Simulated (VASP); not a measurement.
MoS2: single point with LDA

MoS2, a slab with vacuum:

```
Mo S
1.0
     3.18413    0.00000    0.00000
    -3.18413    5.51507    0.00000
     0.00000    0.00000   17.33460
Mo S
2 4
Direct
  0.00870 0.00526 0.99975
  0.98873 0.49228 0.00005
  0.33321 0.32841 0.08786
  0.33044 0.34310 0.91119
  0.35111 0.83034 0.08707
  0.32625 0.83884 0.91448
```

```json
{
  "Program": "VASP 6.6.1",
  "Task": "single point",
  "Functional": "LDA",
  "Potentials or basis": "VASP PAW LDA potentials, release 64 (Mo_sv, S)",
  "Cutoff": "400 eV",
  "k mesh": "3 × 3 × 1",
  "Occupations": "methfessel-paxton, width 0.1 eV",
  "Spin": "no spin polarisation"
}
```

```json
{
 "Largest force": "0.964 eV/Å",
 "Band gap on the k mesh": "1.30 eV"
}
```

Forces in eV/Å, atoms in the order of the input:
```
Mo  -0.160 -0.555  0.171
Mo   0.075  0.953  0.129
S   -0.238  0.271  0.385
S    0.328 -0.526 -0.214
S   -0.573  0.149  0.165
S    0.569 -0.291 -0.636
```

Levels at points of the mesh, in eV from the valence-band top:
```csv
k point,band 22,band 23,band 24,band 25,band 26,band 27,band 28,band 29,band 30,band 31
"(0.00, 0.00, 0.00)",-1.81,-1.66,-1.27,-0.73,0.00,2.06,2.47,2.56,2.67,2.98
```

Run time: 2 min on 1 thread of Intel Xeon 8259CL, with other jobs on the host, peak memory 0.27 GiB.

Caveat: the k points lie up to 0.66 Å⁻¹ apart; there is no dipole correction, which matters where the two faces differ.
